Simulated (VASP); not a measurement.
# CaAl2Ge2 (P-3m1) in VASP: a series of runs

The runs below take CaAl2Ge2 through single point, with PBEsol.

All numbers are computed with VASP 6.6.1; they aren't measurements. Logs are shortened: lines on timing, memory, paths and dates and some standing lists are left out, and cuts for length are marked.

## (1) The cell of the first run

It takes space group P-3m1 (No. 164, trigonal). Conventional cell: a = 4.023 Å, b = 4.023 Å, c = 6.636 Å, α = 90.00°, β = 90.00°, γ = 120.00°. Within 3.7 Å of Ca (site symmetry -3m) lie 6 Ge at 2.85 Å and 6 Al at 3.37 Å. Al (site symmetry 3m) has 4 Ge at 2.46 to 2.55 Å and 3 Al at 2.91 Å within 3.2 Å. Within 3.2 Å of Ge (site symmetry 3m) lie 4 Al at 2.46 to 2.55 Å and 3 Ca at 2.85 Å.

## (2) Single point, PBEsol (18.60 Å³/atom)

INCAR reads:

```
ALGO     = Fast           # electronic algorithm
EDIFF    = 1E-6           # SCF threshold, eV
ENCUT    = 520            # plane-wave cutoff, eV
GGA      = PS             # functional
ISIF     = 2              # what is computed and relaxed
ISMEAR   = 0              # smearing method
LASPH    = True           # aspherical terms in the spheres
LCHARG   = False          # write CHGCAR
LREAL    = False          # projectors in reciprocal space
LWAVE    = False          # write WAVECAR
NBANDS   = 30             # bands
NELM     = 80             # most SCF steps
PREC     = Accurate       # precision mode
SIGMA    = 0.1            # smearing width, eV
```

KPOINTS reads:

```
k-points
0
Gamma
  12 12 6
```

POSCAR reads:

```
CaAl2Ge2
1.0
    4.0229299630      0.0000000000      0.0000000000
   -2.0114649815      3.4839595456      0.0000000000
    0.0000000000      0.0000000000      6.6360976409
Ca Al Ge
1 2 2
Direct
    0.0000000000      0.0000000000      0.0000000000
    0.3333333333      0.6666666667      0.6314952711
    0.6666666667      0.3333333333      0.3685047289
    0.3333333333      0.6666666667      0.2477846251
    0.6666666667      0.3333333333      0.7522153749
```

Potentials or basis: VASP PAW PBE potentials, release 64 (Ca_sv, Al, Ge_d).

Launch:

```console
cat potpaw_PBE.64/Ca_sv/POTCAR potpaw_PBE.64/Al/POTCAR potpaw_PBE.64/Ge_d/POTCAR > POTCAR
mpirun -np 1 vasp_std > vasp.out
```

OUTCAR:

```text
EDIFF = 1E-6
   ENCUT = 520
   GGA = PS
   ISIF = 2
   ISMEAR = 0
   LASPH = True
   LREAL = False
   NELM = 80
   PREC = Accurate

 ion  position               nearest neighbor table
   1  0.000  0.000  0.000-   4 2.85   5 2.85   4 2.85   5 2.85   5 2.85   4 2.85
   2  0.333  0.667  0.631-   5 2.46   5 2.46   5 2.46   4 2.55   3 2.91   3 2.91   3 2.91
   3  0.667  0.333  0.369-   4 2.46   4 2.46   4 2.46   5 2.55   2 2.91   2 2.91   2 2.91
   4  0.333  0.667  0.248-   3 2.46   3 2.46   3 2.46   2 2.55   1 2.85   1 2.85   1 2.85
   5  0.667  0.333  0.752-   2 2.46   2 2.46   2 2.46   3 2.55   1 2.85   1 2.85   1 2.85

  LATTYP: Found a hexagonal cell.
 ALAT       =     4.0229299630
 C/A-ratio  =     1.6495682753

  Lattice vectors:

 A1 = (   4.0229299630,   0.0000000000,   0.0000000000)
 A2 = (  -2.0114649815,   3.4839595456,   0.0000000000)
 A3 = (   0.0000000000,   0.0000000000,   6.6360976409)

Analysis of symmetry for initial positions (statically):
=====================================================================
 Subroutine PRICEL returns:
 Original cell was already a primitive cell.

 Routine SETGRP: Setting up the symmetry group for a
 hexagonal supercell.

 Subroutine GETGRP returns: Found 12 space group operations
 (whereof 12 operations were pure point group operations)
 out of a pool of 24 trial point group operations.

The static configuration has the point symmetry D_3d.

Analysis of symmetry for dynamics (positions and initial velocities):
=====================================================================
 Subroutine PRICEL returns:
 Original cell was already a primitive cell.

 Routine SETGRP: Setting up the symmetry group for a
 hexagonal supercell.

 Subroutine GETGRP returns: Found 12 space group operations
 (whereof 12 operations were pure point group operations)
 out of a pool of 24 trial point group operations.

The dynamic configuration has the point symmetry D_3d.

 Subroutine INISYM returns: Found 12 space group operations
 (whereof 12 operations are pure point group operations),
 and found     1 'primitive' translations

----------------------------------------------------------------------------------------

                                     Primitive cell

  volume of cell :      93.0097

  direct lattice vectors                    reciprocal lattice vectors
     4.022929963  0.000000000  0.000000000     0.248575046  0.143514870  0.000000000
    -2.011464982  3.483959546  0.000000000     0.000000000  0.287029739  0.000000000
     0.000000000  0.000000000  6.636097641     0.000000000  0.000000000  0.150690971

  length of vectors
     4.022929963  4.022929963  6.636097641     0.287029739  0.287029739  0.150690971

  position of ions in fractional coordinates (direct lattice)
     0.000000000  0.000000000  0.000000000
     0.333333333  0.666666667  0.631495271
     0.666666667  0.333333333  0.368504729
     0.333333333  0.666666667  0.247784625
     0.666666667  0.333333333  0.752215375

  ion indices of the primitive-cell ions
   primitive index   ion index
                 1           1
                 2           2
                 3           3
                 4           4
                 5           5

----------------------------------------------------------------------------------------

 KPOINTS: k-points

Automatic generation of k-mesh.
 Grid dimensions read from file:
 generate k-points for:   12   12    6

 Generating k-lattice:

  Cartesian coordinates                     Fractional coordinates (reciprocal lattice)
     0.020714587  0.011959572  0.000000000     0.083333333  0.000000000  0.000000000
     0.000000000  0.023919145  0.000000000     0.000000000  0.083333333  0.000000000
     0.000000000  0.000000000  0.025115162     0.000000000  0.000000000  0.166666667

  Length of vectors
     0.023919145  0.023919145  0.025115162

  Shift w.r.t. Gamma in fractional coordinates (k-lattice)
     0.000000000  0.000000000  0.000000000

 Subroutine IBZKPT returns following result:
 ===========================================

 Found    100 irreducible k-points:

 Following reciprocal coordinates:
            Coordinates               Weight
  0.000000  0.000000  0.000000      1.000000
  0.083333  0.000000  0.000000      6.000000
  0.166667  0.000000  0.000000      6.000000
  0.250000  0.000000  0.000000      6.000000
  0.333333  0.000000  0.000000      6.000000
  0.416667  0.000000  0.000000      6.000000
[... 16 lines left out ...]
  0.166667  0.000000  0.166667      6.000000
  0.000000  0.166667  0.166667      6.000000
 [... further k-points ...]
   k-points           NKPTS =    100   k-points in BZ     NKDIM =    100   number of bands    NBANDS=     30
   number of dos      NEDOS =    301   number of ions     NIONS =      5
   total plane-waves  NPLWV =  45000
   dimension x,y,z NGX =    30 NGY =   30 NGZ =   50
   dimension x,y,z NGXF=    60 NGYF=   60 NGZF=  100
   ions per type =               1   2   2
   NGX,Y,Z   is equivalent  to a cutoff of  12.40, 12.40, 12.53 a.u.
   NGXF,Y,Z  is equivalent  to a cutoff of  24.79, 24.79, 25.05 a.u.
 SYSTEM =  unknown system
   PREC   = accura    normal or accurate (medium, high low for compatibility)
   ISTART =      0    job   : 0-new  1-cont  2-samecut
   ICHARG =      2    charge: 1-file 2-atom 10-const
   ISPIN  =      1    spin polarized calculation?
   LNONCOLLINEAR =      F non collinear calculations
   LSORBIT =      F    spin-orbit coupling
   LASPH  =      T    aspherical Exc in radial PAW
   ENCUT  =  520.0 eV  38.22 Ry    6.18 a.u.   7.48  7.48 12.34*2*pi/ulx,y,z
   NELM   =     80;   NELMIN=  2; NELMDL= -5     # of ELM steps
   EDIFF  = 0.1E-05   stopping-criterion for ELM
   LREAL  =      F    real-space projection
   EDIFFG = 0.1E-04   stopping-criterion for IOM
   NSW    =      0    number of steps for IOM
   IBRION =     -1    ionic relax: 0-MD 1-quasi-New 2-CG
   NFREE  =      0    steps in history (QN), initial steepest desc. (CG)
   ISIF   =      2    stress and relaxation
   ISYM   =      2    0-nonsym 1-usesym 2-fastsym
   POTIM  = 0.5000    time-step for ionic-motion
   TEBEG  =    0.0;   TEEND  =   0.0 temperature during run
   PSTRESS=    0.0 pullay stress
   NELECT =      44.0000    total number of electrons
   NUPDOWN=      -1.0000    fix difference up-down
   EMIN   =  10.00;   EMAX   =-10.00  energy-range for DOS
   EFERMI =   0.00;   METHOD = LEGACY
   ISMEAR =     0;   SIGMA  =   0.10  broadening in eV -4-tet -1-fermi 0-gaus
   EFERMI_NEDOS =   21; number of points for ismear=-14 and -15
   IALGO  =     68    algorithm
   IMIX   =      4    mixing-type and parameters
     AMIX     =   0.40;   BMIX     =  1.00
     AMIX_MAG =   1.60;   BMIX_MAG =  1.00
  volume/ion in A,a.u.               =      18.60       125.53
  Fermi-wavevector in a.u.,A,eV,Ry     =   1.275605  2.410544 22.138973  1.627169
  Thomas-Fermi vector in A             =   2.408308
   LORBIT       =      0    0 simple, 1 ext, 2 COOP (PROOUT), +10 PAW based schemes
   GGA     = PS    functional components
   LHFCALC =     F    Hartree Fock is set to
   AEXX    =    0.0000 exact exchange contribution
   IVDW    =     0    specifies the selected vdW correction
   LEPSILON=     F    determine dielectric tensor
   LRPA    =     F    only Hartree local field effects (RPA)
 non-spin polarized calculation
 RMM-DIIS sequential band-by-band and
 Gauss-broadening in eV      SIGMA  =   0.10
  energy-cutoff  :      520.00
  volume of cell :       93.01
 maximum number of plane-waves:      2539
 NGX is ok and might be reduce to    30
   NGX = 15   NGY = 15   NGZ = 25

 number of electron      44.0000010 magnetization

 Free energy of the ion-electron system (eV)
  ---------------------------------------------------
  ext. energy  EPLUGINS =         0.00000000
  ---------------------------------------------------
  free energy    TOTEN  =       -21.87358859 eV

  energy without entropy =      -21.87183831  energy(sigma->0) =      -21.87271345

 E-fermi :   6.4229     XC(G=0): -10.5259

 val. band max:        6.4147751713   @ k =   0.5000   0.0000   0.3333
 cond. band min:       6.4557362657   @ k =   0.4167   0.0000   0.3333
 fundamental gap:      0.0409610944
 Fermi energy:         6.4229238460

 k-point     1 :       0.0000    0.0000    0.0000
  band No.  band energies     occupation
      1     -33.7578      2.00000
      2     -17.5078      2.00000
      3     -17.5078      2.00000
      4     -17.5006      2.00000
      5     -17.5006      2.00000
      6     -17.4924      2.00000
[... 22 lines left out ...]
     29       9.4426      0.00000
     30       9.6204      0.00000

 k-point     2 :       0.0833    0.0000    0.0000
  band No.  band energies     occupation
      1     -33.7572      2.00000
      2     -17.5077      2.00000
      3     -17.5076      2.00000
      4     -17.5010      2.00000
      5     -17.5001      2.00000
      6     -17.4920      2.00000
[... 22 lines left out ...]
     29       9.6790      0.00000
     30      10.0678      0.00000

 k-point     3 :       0.1667    0.0000    0.0000
  band No.  band energies     occupation
      1     -33.7557      2.00000
      2     -17.5075      2.00000
      3     -17.5072      2.00000
      4     -17.5020      2.00000
      5     -17.4988      2.00000
      6     -17.4910      2.00000
[... 22 lines left out ...]
     29      10.0702      0.00000
     30      10.7890      0.00000

 k-point     4 :       0.2500    0.0000    0.0000
  band No.  band energies     occupation
      1     -33.7535      2.00000
      2     -17.5074      2.00000
      3     -17.5073      2.00000
      4     -17.5026      2.00000
      5     -17.4970      2.00000
      6     -17.4896      2.00000
[... 616 lines left out ...]
     29       9.7899      0.00000
     30      10.7162      0.00000

 k-point    23 :       0.1667    0.0000    0.1667
  band No.  band energies     occupation
      1     -33.7557      2.00000
      2     -17.5090      2.00000
      3     -17.5062      2.00000
      4     -17.5031      2.00000
      5     -17.4973      2.00000
      6     -17.4912      2.00000
[... 22 lines left out ...]
     29      10.6908      0.00000
     30      10.7562      0.00000

 k-point    24 :       0.0000    0.1667    0.1667
  band No.  band energies     occupation
      1     -33.7557      2.00000
      2     -17.5083      2.00000
      3     -17.5065      2.00000
      4     -17.5011      2.00000
      5     -17.4997      2.00000
      6     -17.4908      2.00000
[... 22 lines left out ...]
     29      10.4161      0.00000
     30      11.4208      0.00000

 [... further k-points ...]

------------------------ aborting loop because EDIFF is reached ----------------------------------------

  FORCE on cell =-STRESS in cart. coord.  units (eV):
  Direction    XX          YY          ZZ          XY          YZ          ZX
  --------------------------------------------------------------------------------------
  -------------------------------------------------------------------------------------
  Total        5.9223832      5.9223832      5.9250812     -0.0000000      0.0000000      0.0000000
  in kB      102.0184561    102.0184561    102.0649305     -0.0000000      0.0000000      0.0000000
  external PRESSURE =     102.0339475 kB  Pullay stress =       0.0000000 kB

 VOLUME and BASIS-vectors are now :
 -----------------------------------------------------------------------------
  energy-cutoff  :      520.00
  volume of cell :       93.01
      direct lattice vectors                 reciprocal lattice vectors
     4.022929963  0.000000000  0.000000000     0.248575046  0.143514870  0.000000000
    -2.011464982  3.483959546  0.000000000     0.000000000  0.287029739  0.000000000
     0.000000000  0.000000000  6.636097641     0.000000000  0.000000000  0.150690971

 POSITION                                       TOTAL-FORCE (eV/Angst)
 -----------------------------------------------------------------------------------
      0.00000      0.00000      0.00000         0.000000      0.000000      0.000000
     -0.00000      2.32264      4.19066         0.000000      0.000000     -0.000735
      2.01146      1.16132      2.44543        -0.000000      0.000000      0.000735
     -0.00000      2.32264      1.64432         0.000000     -0.000000      0.014239
      2.01146      1.16132      4.99177        -0.000000      0.000000     -0.014239
 -----------------------------------------------------------------------------------
    total drift:                               -0.000000      0.000000     -0.000000

  FREE ENERGIE OF THE ION-ELECTRON SYSTEM (eV)
  ---------------------------------------------------
  free  energy   TOTEN  =       -21.8735885857 eV

  energy  without entropy=      -21.8718383106  energy(sigma->0) =      -21.87271345
```

It took 11 min on 1 thread of Intel Xeon Platinum 8259CL at 2.50GHz (Skylake/Cascade Lake), shared host; peak memory 0.4 GiB.

Results:

| Property | Result |
| --- | --- |
| Free energy | -21.8736 eV |
| Pressure | 10.2 GPa |
| Largest force | 0.014 eV/Å |
| Band gap on the k mesh | zero (bands 22 and 23 overlap by 0.65 eV) |

Forces in eV/Å, atoms in the order of the input:
```
Ca   0.000  0.000  0.000
Al   0.000  0.000 -0.001
Al   0.000  0.000  0.001
Ge   0.000  0.000  0.014
Ge   0.000  0.000 -0.014
```

Caveat: the cell stands under pressure; the PAW data sets were made with another functional, which shifts forces and pressure a little.

(Part 1 of 2 ends here.)
